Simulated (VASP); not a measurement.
Wanted: the native input for a VASP 6.6.1 run.

```yaml
Task: work function
Functional: PBE
Potentials_or_basis: VASP PAW PBE potentials, release 64 (Te, Mg, Cd)
Cutoff: 520 eV
k_mesh: 7 × 7 × 1
Occupations: gaussian, width 0.05 eV
Spin: no spin polarisation
Dipole_correction: yes
Further_INCAR_settings: ALGO = Fast; EDIFF = 1e-06
```

The structure of MgCdTe2 lies in POSCAR:

```
MgCdTe2
1.0
    4.6111893314      0.0000000000      0.0000000000
   -2.3055946658      3.9934071027      0.0000000000
    0.0000000000      0.0000000000     27.1733906451
Te Mg Cd
4 2 2
Direct
    0.0000000000      0.0000000000      0.2760053060
    0.3333333333      0.6666666667      0.4117217977
    0.6666666667      0.3333333333      0.5522536967
    0.0000000000      0.0000000000      0.6879701884
    0.3333333333      0.6666666667      0.3085237389
    0.0000000000      0.0000000000      0.5847721295
    0.6666666667      0.3333333333      0.4477463033
    0.3333333333      0.6666666667      0.7239946940
```

The cell isn't the ideal one: the (0 0 1) slab of MgCdTe2, cut from the database cell, not relaxed.

One way to write it, as run:

INCAR

```
SYSTEM = MgCdTe2
  ALGO = Fast
  DIPOL = 0.5 0.5 0.499
  EDIFF = 1E-6
  ENCUT = 520
  GGA = PE
  IDIPOL = 3
  ISIF = 2
  ISMEAR = 0
  LASPH = .TRUE.
  LCHARG = .TRUE.
  LDIPOL = .TRUE.
  LELF = .TRUE.
  LREAL = .FALSE.
  LVACPOTAV = .TRUE.
  LVHAR = .TRUE.
  LWAVE = .FALSE.
  NELM = 100
  PREC = Accurate
  SIGMA = 0.05
```

KPOINTS

```
k-points
0
G
  7 7 1
  0 0 0
```

Potentials or basis: VASP PAW PBE potentials, release 64 (Te, Mg, Cd).

The run is started by

```sh
$ cat potpaw_PBE.64/Te/POTCAR potpaw_PBE.64/Mg/POTCAR potpaw_PBE.64/Cd/POTCAR > POTCAR
$ mpirun -np 1 vasp_std > vasp.out
```

It gave:

```yaml
Largest_force: 0.640 eV/Å
Band_gap_on_the_k_mesh: none (metal or under the smearing width)
Work_function_of_the_upper_face: 2.88 eV
Work_function_of_the_lower_face: 6.22 eV
```

Wall time 7.7 min on 1 thread of Intel(R) Xeon(R) Platinum 8259CL CPU @ 2.50GHz (Skylake/Cascade Lake) (shared host), peak memory 0.65 GiB.
